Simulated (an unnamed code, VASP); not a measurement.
## K8Ca4Si6B26O59 (glassy 22SiO2-48B2O3-15CaO-15K2O (mol %)) in two plane-wave programs

One calculation is typed for both programs; each brings its own data sets. How far apart do they land? Of the first pair: The structure shown is the start of the unnamed-code relaxation below; VASP solves that cell, so the two are compared at the walk's first step.

Calculated with the unnamed code; plane waves, with VASP 6.6.1 beside it; PBE.

**1. Set-up**

The cell holds 103 atoms: 6 Si, 26 B, 4 Ca, 8 K and 59 O. Its edges and angles: a = 11.022 Å, b = 11.022 Å, c = 11.022 Å, α = 90.0°, β = 90.0°, γ = 90.0°. As first built, before any earlier steps moved the atoms or strained the cell (in the runner's words): 103 atoms (6 Si, 26 B, 4 Ca, 8 K, 59 O) placed at random at 2.25 g/cm^3, melted at 3000 K for 20 ps at fixed volume with the Buckingham and Coulomb pair potential of Guillot and Sator (Geochim. Cosmochim. Acta 71, 1249 (2007)) with the boron terms of Wang et al. (J. Non-Cryst. Solids 498, 294 (2018)). Quenched from 3000 K to 300 K at 20 K/ps and fixed volume, held 10 ps at zero pressure.

**2. The unnamed code: relaxation, PBE**

The unnamed code runs on its default PAW (the set named soft_2) files.

The two programs are compared at the cell with which this relaxation starts, whose forces are those of its first step.

Contents of input.yaml:

```yaml
crystal:
  lattice:
    - [11.02161, 0.0, 0.0]
    - [0.0, 11.02161, 0.0]
    - [0.0, 0.0, 11.02161]
  atoms:
    - { symbol: Si, position: [0.42292, 0.8774, 0.1215] }
    - { symbol: Si, position: [0.61263, 0.15671, 0.96444] }
    - { symbol: Si, position: [0.22226, 0.2091, 0.27295] }
    - { symbol: Si, position: [0.04887, 0.42716, 0.93229] }
    - { symbol: Si, position: [0.79151, 0.87906, 0.29738] }
    - { symbol: Si, position: [0.38349, 0.95719, 0.75282] }
    - { symbol: B, position: [0.45798, 0.11664, 0.54597] }
    - { symbol: B, position: [0.23033, 0.13092, 0.90261] }
    - { symbol: B, position: [0.62694, 0.71245, 0.40282] }
    - { symbol: B, position: [0.03874, 0.79856, 0.21003] }
    - { symbol: B, position: [0.04516, 0.04748, 0.61199] }
    - { symbol: B, position: [0.59538, 0.00575, 0.18087] }
    - { symbol: B, position: [0.16741, 0.33081, 0.73867] }
    - { symbol: B, position: [0.84957, 0.08479, 0.42983] }
    - { symbol: B, position: [0.41358, 0.65583, 0.26426] }
    - { symbol: B, position: [0.97266, 0.14814, 0.2119] }
    - { symbol: B, position: [0.84393, 0.25881, 0.03072] }
    - { symbol: B, position: [0.40156, 0.00065, 0.33139] }
    - { symbol: B, position: [0.1853, 0.71562, 0.84] }
    - { symbol: B, position: [0.73739, 0.48436, 0.08733] }
    - { symbol: B, position: [0.22178, 0.22556, 0.53074] }
    - { symbol: B, position: [0.23789, 0.77141, 0.37958] }
    - { symbol: B, position: [0.18579, 0.88311, 0.03109] }
    - { symbol: B, position: [0.66695, 0.25276, 0.50631] }
    - { symbol: B, position: [0.92835, 0.64248, 0.04814] }
    - { symbol: B, position: [0.25199, 0.30609, 0.06286] }
    - { symbol: B, position: [0.17766, 0.82036, 0.62446] }
    - { symbol: B, position: [0.34473, 0.52175, 0.87737] }
    - { symbol: B, position: [0.83167, 0.85871, 0.93104] }
    - { symbol: B, position: [0.01488, 0.03384, 0.86082] }
[... 67 atom lines left out ...]
    - { symbol: O, position: [0.92491, 0.85388, 0.25466] }
    - { symbol: O, position: [0.57465, 0.04429, 0.88041] }
    - { symbol: O, position: [0.34926, 0.18965, 0.55012] }
    - { symbol: O, position: [0.61993, 0.70662, 0.52687] }
    - { symbol: O, position: [0.61128, 0.50447, 0.0794] }
    - { symbol: O, position: [0.71114, 0.86499, 0.89055] }
kpoints:
  mp_grid: { grid: [1, 1, 1] }
hamiltonian:
  xc: pbe
scf:
  occupations: { method: fixed }
output:
  forces: true
relax:
  f_tol: 0.05
  max_steps: 150
  cell: {}
```

Run with:

```console
dft run input.yaml --threads 4 --pin off --max-ram 8192MiB --backend cpu --events-out ev --progress --plain --runs-dir out
```

Numbers of over 12 decimals in the logs are rounded to 6 here.

Output:

```text
Engine: dft, x86_64-unknown-linux-gnu
Pseudopotentials: kind: paw
Pseudopotential: Si, paw, valence charge 4, recommended cutoff 420 eV (normal), Si.paw
Pseudopotential: B, paw, valence charge 3, recommended cutoff 420 eV (normal), B.paw
Pseudopotential: Ca, paw, valence charge 10, recommended cutoff 420 eV (normal), Ca.paw
Pseudopotential: K, paw, valence charge 9, recommended cutoff 420 eV (normal), K.paw
Pseudopotential: O, paw, valence charge 6, recommended cutoff 420 eV (normal), O.paw
Functional definition: PBE
  parameter kappa = 0.804
  parameter beta = 0.066725
  exchange = pbe_x(kappa = kappa, mu = beta*pi^2/3)
  correlation = pbe_c(beta = beta)
Crystal: 103 atoms, lattice volume = 1338.860 Å³
Basis set: ecut = 420 eV, 26145 PW (Γ), exchange–correlation on 150×150×150 points (8 copies of the dense FFT grid, shifted against one another)
Bands: 387, of which v1, the nominal top of the filled ones, is band 284 counted from 1 (283 counted from 0)
Symmetry: 1 space group operations
Space group: P1 (ITA 1), of the structure as read, at distance tolerance 1.1e-4 Å
k-points: 1
Non-local potential: Si, projectors of the file, l = 0: 2, l = 1: 2, l = 2: 2
Non-local potential: B, projectors of the file, l = 0: 2, l = 1: 2, l = 2: 1
Non-local potential: Ca, projectors of the file, l = 0: 3, l = 1: 2, l = 2: 2
Non-local potential: K, projectors of the file, l = 0: 3, l = 1: 2, l = 2: 2
Non-local potential: O, projectors of the file, l = 0: 2, l = 1: 2, l = 2: 1
PAW form: soft (Blöchl's): semilocal exchange-correlation on the pseudo side does not see the compensation charge
PAW one-centre angular grid: Si, 110 points (default); XC on 64 Gauss nodes
PAW one-centre angular grid: B, 110 points (default); XC on 64 Gauss nodes
PAW one-centre angular grid: Ca, 110 points (default); XC on 64 Gauss nodes
PAW one-centre angular grid: K, 110 points (default); XC on 64 Gauss nodes
PAW one-centre angular grid: O, 110 points (default); XC on 64 Gauss nodes
Initial density: superposition of atomic densities (neutral atoms: chi_scale 0, normalization atom), corrected by the library's trained network
Initial wavefunctions: pseudopotential atomic-orbital guess
Functional: x = pbe(κ = 0.804, μ = 0.219515), c = pbe(β = 0.066725)
SCF iter   1: F=—  HF=-61006.166772 eV  |F-HF|=—  |Δ(HF+E_count)|=         —  Δρ=3.82e-3  dr2=3.60e-1  ethr=1.77e-3  ⟨swp⟩=6.0  Hψ=1244  notcnv=0  defer=100
preconditioner: auto → Resta (q_TF=auto, 2.365 Å⁻¹)  ε∞=3.1  [insulator: Δε(μ)=1.701 eV  Ē_g=16.481 eV  n_scr=304 (ndim 8)  ℏωp=23.7 eV  f_vac=0.167  ε∞_Penn≈3.1]
SCF iter   2: F=—  HF=-61006.109879 eV  |F-HF|=—  |Δ(HF+E_count)|=   5.69e-2  Δρ=1.98e-3  dr2=8.28e-2  ethr=6.34e-5  ⟨swp⟩=3.0  Hψ=604  notcnv=0  defer=101
SCF iter   3: F=—  HF=-61006.098802 eV  |F-HF|=—  |Δ(HF+E_count)|=   1.11e-2  Δρ=8.56e-4  dr2=2.33e-2  ethr=1.46e-5  ⟨swp⟩=4.0  Hψ=498  notcnv=0  defer=85
automatic band count: iteration 3 solves 371 bands in place of 387: the levels show a gap, and the empty bands left out lie too high to hold charge; the band table lists the bands solved (type scf.n_extra_bands for more)
SCF iter   4: F=—  HF=-61006.095187 eV  |F-HF|=—  |Δ(HF+E_count)|=   3.62e-3  Δρ=3.74e-4  dr2=2.74e-3  ethr=4.11e-6  ⟨swp⟩=4.0  Hψ=504  notcnv=0  defer=85
SCF iter   5: F=—  HF=-61006.095302 eV  |F-HF|=—  |Δ(HF+E_count)|=   1.15e-4  Δρ=2.53e-4  dr2=9.08e-4  ethr=4.82e-7  ⟨swp⟩=3.0  Hψ=589  notcnv=0  defer=85
SCF iter   6: F=—  HF=-61006.095314 eV  |F-HF|=—  |Δ(HF+E_count)|=   1.18e-5  Δρ=8.85e-5  dr2=1.10e-4  ethr=1.60e-7  ⟨swp⟩=3.0  Hψ=506  notcnv=0  defer=85
SCF iter   7: F=—  HF=-61006.095351 eV  |F-HF|=—  |Δ(HF+E_count)|=   3.76e-5  Δρ=3.37e-5  dr2=1.88e-5  ethr=1.94e-8  ⟨swp⟩=2.0  Hψ=497  notcnv=0  defer=85
SCF iter   8: F=—  HF=-61006.092646 eV  |F-HF|=—  |Δ(HF+E_count)|=   2.71e-3  Δρ=2.05e-5  dr2=5.53e-6  ethr=3.31e-9  ⟨swp⟩=2.0  Hψ=656  notcnv=0  defer=85
SCF iter   9: F=—  HF=-61006.092647 eV  |F-HF|=—  |Δ(HF+E_count)|=   7.59e-7  Δρ=5.32e-6  dr2=4.66e-7  ethr=9.73e-10  ⟨swp⟩=2.0  Hψ=498  notcnv=0  defer=85
SCF iter  10: F=—  HF=-61006.092648 eV  |F-HF|=—  |Δ(HF+E_count)|=   5.70e-7  Δρ=4.75e-6  dr2=2.49e-7  ethr=1.76e-11  ⟨swp⟩=5.0  Hψ=1151  notcnv=0
SCF iter  11: F=-61006.092648 eV  HF=-61006.092648 eV  |F-HF|=1.17e-8  |Δ(HF+E_count)|=   5.72e-9  Δρ=1.03e-6  dr2=1.50e-8  ethr=1.76e-11  ⟨swp⟩=3.0  Hψ=1177  notcnv=0
SCF 1 converged in 11 iterations: F = -61006.092648 eV  dr2 = 1.50e-8
  greatest PAW one-centre occupation: 0.995 electrons in one spin orbital (limit 2), on the Ca atom at site 32 (counted from 0), in its partial waves of l = 0
relax step   1: F+E_penalty+E_count = -61006.09264755 eV  Δ(F+E_penalty+E_count) = +0.000e0 eV  max|allowed force component| = 3.429e0 eV/Å  Δτ_max = 0.0000 Å  P = -3.559 GPa  Ω = 1338.860 Å³  (11 SCF iters, dr2 threshold 1.00e-7 eV, accepted)
[...]
F+E_penalty+E_count = -61021.57510097 eV   max|allowed force component| = 2.874e-2 eV/Å   (the final SCF, on the basis selected at the relaxed cell)
  cell:  # Å, volume = 1311.8174 Å³
    - [10.711109, 0.276673, -0.099475]
    - [0.276673, 11.168964, -0.080081]
    - [-0.099475, -0.080081, 10.973923]
  atoms:
    - { symbol: Si, position: [0.456090, 0.872924, 0.123304] }
    - { symbol: Si, position: [0.643116, 0.174100, 0.996768] }
    - { symbol: Si, position: [0.192080, 0.237512, 0.287355] }
    - { symbol: Si, position: [0.029651, 0.421181, 0.932984] }
    - { symbol: Si, position: [0.790722, 0.856023, 0.302186] }
    - { symbol: Si, position: [0.400505, 0.968539, 0.762333] }
    - { symbol: B, position: [0.438610, 0.134342, 0.556140] }
    - { symbol: B, position: [0.215036, 0.126991, 0.892801] }
    - { symbol: B, position: [0.617627, 0.715989, 0.415850] }
    - { symbol: B, position: [0.030032, 0.743639, 0.215371] }
    - { symbol: B, position: [0.058561, 0.049558, 0.590172] }
    - { symbol: B, position: [0.626284, -0.016464, 0.150794] }
    - { symbol: B, position: [0.113800, 0.289465, 0.738484] }
    - { symbol: B, position: [0.843510, 0.058934, 0.443859] }
    - { symbol: B, position: [0.454904, 0.641469, 0.242678] }
    - { symbol: B, position: [0.920647, 0.195106, 0.259312] }
    - { symbol: B, position: [0.832590, 0.325720, 0.077287] }
    - { symbol: B, position: [0.347048, 0.044306, 0.364764] }
    - { symbol: B, position: [0.196110, 0.706464, 0.864829] }
    - { symbol: B, position: [0.726547, 0.536068, 0.028439] }
    - { symbol: B, position: [0.207710, 0.229952, 0.540615] }
    - { symbol: B, position: [0.227587, 0.662082, 0.353374] }
    - { symbol: B, position: [0.208882, 0.828792, 0.076716] }
    - { symbol: B, position: [0.654398, 0.218318, 0.509756] }
    - { symbol: B, position: [0.927759, 0.662044, 0.000908435] }
    - { symbol: B, position: [0.212975, 0.293974, 0.053800] }
    - { symbol: B, position: [0.184524, 0.855403, 0.709374] }
    - { symbol: B, position: [0.361685, 0.529274, 0.863185] }
    - { symbol: B, position: [0.863201, 0.867868, 0.895636] }
    - { symbol: B, position: [0.017376, 0.033068, 0.813902] }
    - { symbol: B, position: [0.622167, 0.940871, 0.903261] }
    - { symbol: B, position: [0.496899, 0.534281, 0.056153] }
    - { symbol: Ca, position: [0.424603, 0.259396, 0.795488] }
    - { symbol: Ca, position: [0.095842, 0.987310, 0.330623] }
    - { symbol: Ca, position: [0.185962, 0.559709, 0.115579] }
    - { symbol: Ca, position: [0.395767, 0.811852, 0.513584] }
    - { symbol: K, position: [0.687544, 0.961920, 0.640399] }
    - { symbol: K, position: [0.133627, 0.540578, 0.624581] }
    - { symbol: K, position: [0.755244, 0.472421, 0.326265] }
    - { symbol: K, position: [0.949780, 0.782561, 0.538441] }
    - { symbol: K, position: [0.430860, 0.441624, 0.511590] }
    - { symbol: K, position: [0.621134, 0.672098, 0.787583] }
    - { symbol: K, position: [0.805972, 0.231332, 0.749466] }
    - { symbol: K, position: [0.504404, 0.266098, 0.239719] }
    - { symbol: O, position: [0.641782, 0.105522, 0.128190] }
    - { symbol: O, position: [0.638781, 0.319065, 0.447450] }
    - { symbol: O, position: [0.915685, 0.964122, 0.834741] }
    - { symbol: O, position: [0.124754, 0.923075, 0.625216] }
    - { symbol: O, position: [0.259575, 0.605072, 0.821912] }
    - { symbol: O, position: [0.013187, 0.101269, 0.706742] }
    - { symbol: O, position: [0.881774, 0.102803, 0.325330] }
    - { symbol: O, position: [0.496833, 0.525718, 0.182330] }
    - { symbol: O, position: [0.230931, 0.330034, 0.177558] }
    - { symbol: O, position: [0.766420, 0.144018, 0.516863] }
    - { symbol: O, position: [0.437861, 0.104506, 0.427536] }
    - { symbol: O, position: [0.958645, 0.010792, 0.509562] }
    - { symbol: O, position: [0.052427, 0.195203, 0.251685] }
    - { symbol: O, position: [0.177856, 0.393528, -0.018890] }
    - { symbol: O, position: [0.211281, 0.299949, 0.419221] }
    - { symbol: O, position: [0.337856, 0.064368, 0.857386] }
    - { symbol: O, position: [0.314708, 0.851602, 0.729020] }
    - { symbol: O, position: [0.125658, 0.770169, 0.775834] }
    - { symbol: O, position: [0.756585, 0.438313, 0.096218] }
    - { symbol: O, position: [0.122630, 0.833643, 0.166776] }
    - { symbol: O, position: [0.306100, 0.933869, 0.382168] }
    - { symbol: O, position: [0.382891, 0.534822, 0.991422] }
    - { symbol: O, position: [0.560932, 0.184461, 0.596117] }
    - { symbol: O, position: [0.476517, 0.733451, 0.154189] }
[...]
- { symbol: O, position: [0.524694, 0.264609, 0.973950] }
    - { symbol: O, position: [0.565379, 0.919865, 0.027707] }
    - { symbol: O, position: [0.942316, 0.821412, 0.287724] }
    - { symbol: O, position: [0.646377, 0.067310, 0.888407] }
    - { symbol: O, position: [0.337304, 0.221234, 0.590824] }
    - { symbol: O, position: [0.609632, 0.747625, 0.534769] }
    - { symbol: O, position: [0.600662, 0.552576, -0.010335] }
    - { symbol: O, position: [0.734544, 0.862184, 0.886537] }
```

The job ended after 8.9 min (4 threads of Intel Xeon Platinum 8488C (Sapphire Rapids), shared host; peak memory 1.7 GiB).

In the SCF lines HF is the Harris–Foulkes energy and dr2 the Hartree energy of the density residual, in eV; the loop may stop once dr2 is under the threshold and the program's other checks hold. Hψ counts applications of the Hamiltonian.

**3. VASP: single point, PBE, start cell, pair 1**

The same cell, functional and mesh now go to VASP, with its own data sets.

Lines of VASP's logs that name or quote its potential files are left out.

Contents of INCAR:

```
SYSTEM = K8Ca4Si6B26O59
PREC = Accurate
ENCUT = 520
EDIFF = 1E-06
NELM = 120
ISMEAR = 0
SIGMA = 0.01
LREAL = Auto
ALGO = Normal
GGA = PE
NBANDS = 360
LORBIT = 11
LWAVE = .FALSE.
LCHARG = .FALSE.
ISIF = 2
LASPH = .TRUE.
GGA_COMPAT = .FALSE.
EFERMI = MIDGAP
NCORE = 2
```

Contents of POSCAR:

```
K8Ca4Si6B26O59
1.0
   11.0216100000      0.0000000000      0.0000000000
    0.0000000000     11.0216100000      0.0000000000
    0.0000000000      0.0000000000     11.0216100000
Si B Ca K O
6 26 4 8 59
Direct
    0.4229236926      0.8774035735      0.1214976759
    0.6126328186      0.1567103173      0.9644416741
    0.2222633535      0.2090983078      0.2729456041
    0.0488676337      0.4271608231      0.9322866623
    0.7915086816      0.8790639480      0.2973794210
    0.3834920669      0.9571922795      0.7528210488
    0.4579820915      0.1166435757      0.5459728660
    0.2303293258      0.1309155377      0.9026086026
    0.6269410730      0.7124458223      0.4028177372
    0.0387420713      0.7985584683      0.2100328355
    0.0451567421      0.0474794517      0.6119886296
    0.5953758117      0.0057523356      0.1808719416
    0.1674074840      0.3308137377      0.7386670368
    0.8495673500      0.0847879756      0.4298283100
    0.4135784155      0.6558297744      0.2642626622
    0.9726618888      0.1481362523      0.2119018909
    0.8439329644      0.2588097383      0.0307214645
    0.4015565784      0.0006532621      0.3313944152
    0.1852996069      0.7156214020      0.8400043188
    0.7373877319      0.4843575485      0.0873284393
    0.2217824801      0.2255568833      0.5307391570
    0.2378872052      0.7714117992      0.3795815675
    0.1857895534      0.8831105437      0.0310934609
    0.6669533761      0.2527579909      0.5063144132
    0.9283489436      0.6424832670      0.0481417869
    0.2519867787      0.3060895822      0.0628583301
    0.1776600696      0.8203610906      0.6244641209
    0.3447318495      0.5217477301      0.8773672812
    0.8316661540      0.8587130192      0.9310436497
    0.0148798588      0.0338426056      0.8608179749
[... 67 atom lines left out ...]
    0.9249102445      0.8538770651      0.2546633387
    0.5746528865      0.0442857260      0.8804067645
    0.3492593187      0.1896456144      0.5501192657
    0.6199275786      0.7066209020      0.5268740229
    0.6112809290      0.5044725771      0.0793985634
    0.7111392982      0.8649915938      0.8905504731
```

Contents of KPOINTS:

```
Automatic mesh
0
Gamma
1 1 1
0 0 0
```

PAW data sets: Si, B, Ca_sv, K_sv and O (PBE family, release 64).

Run with:

```console
mpirun -np 8 vasp_gam
```

Output:

```text
[banner, memory and clock lines left out]
running    8 mpi-ranks, on    1 nodes
[...]
LDA part: xc-table for (Slater+PW92), standard interpolation
 POSCAR, INCAR and KPOINTS ok, starting setup
[...]
entering main loop
       N       E                     dE             d eps       ncg     rms          rms(c)
DAV:   1     0.615011117791E+04    0.61501E+04   -0.33643E+05   720   0.159E+03
DAV:   2    -0.218176572494E+03   -0.63683E+04   -0.61091E+04   888   0.435E+02
DAV:   3    -0.812296703004E+03   -0.59412E+03   -0.58893E+03   872   0.142E+02
DAV:   4    -0.837438709073E+03   -0.25142E+02   -0.25049E+02   928   0.265E+01
[...]
DAV:  18    -0.751865528752E+03    0.26516E-05   -0.27497E-05   912   0.162E-02    0.846E-03
DAV:  19    -0.751865528658E+03    0.93722E-07   -0.12469E-05   840   0.909E-03    0.371E-03
DAV:  20    -0.751865528637E+03    0.20904E-07   -0.24978E-06   640   0.374E-03
   1 F= -.75186553E+03 E0= -.75186553E+03  d E =0.000000E+00
```

OUTCAR, selected parts (step 3):

```text
  FREE ENERGIE OF THE ION-ELECTRON SYSTEM (eV)
  ---------------------------------------------------
  free  energy   TOTEN  =      -751.8655286370 eV

  energy  without entropy=     -751.8655286370  energy(sigma->0) =     -751.86552864

[... 2 further parts left out ...]
[key lines of the parts left out:]
E-fermi :   2.6021
```

The run ends at a pressure of -3.40 GPa, with forces up to 4.6 eV/Å.

(Part 1 of 2 ends here.)

[Lines on the potential files, build, host, timing and source positions are cut from VASP's logs without a mark.]

[Logs are printed without paths, hosts, clocks, repeated set-up lines and the standing remarks that a program may print on its own settings, such as how far it seeks lower states.]

[Hosts, paths, dates, database ids (printed as entryN), source tags and the programs' standing remarks are cut or masked in the printed files.]

[VASP runs that did not converge can be left out without a line of their own.]
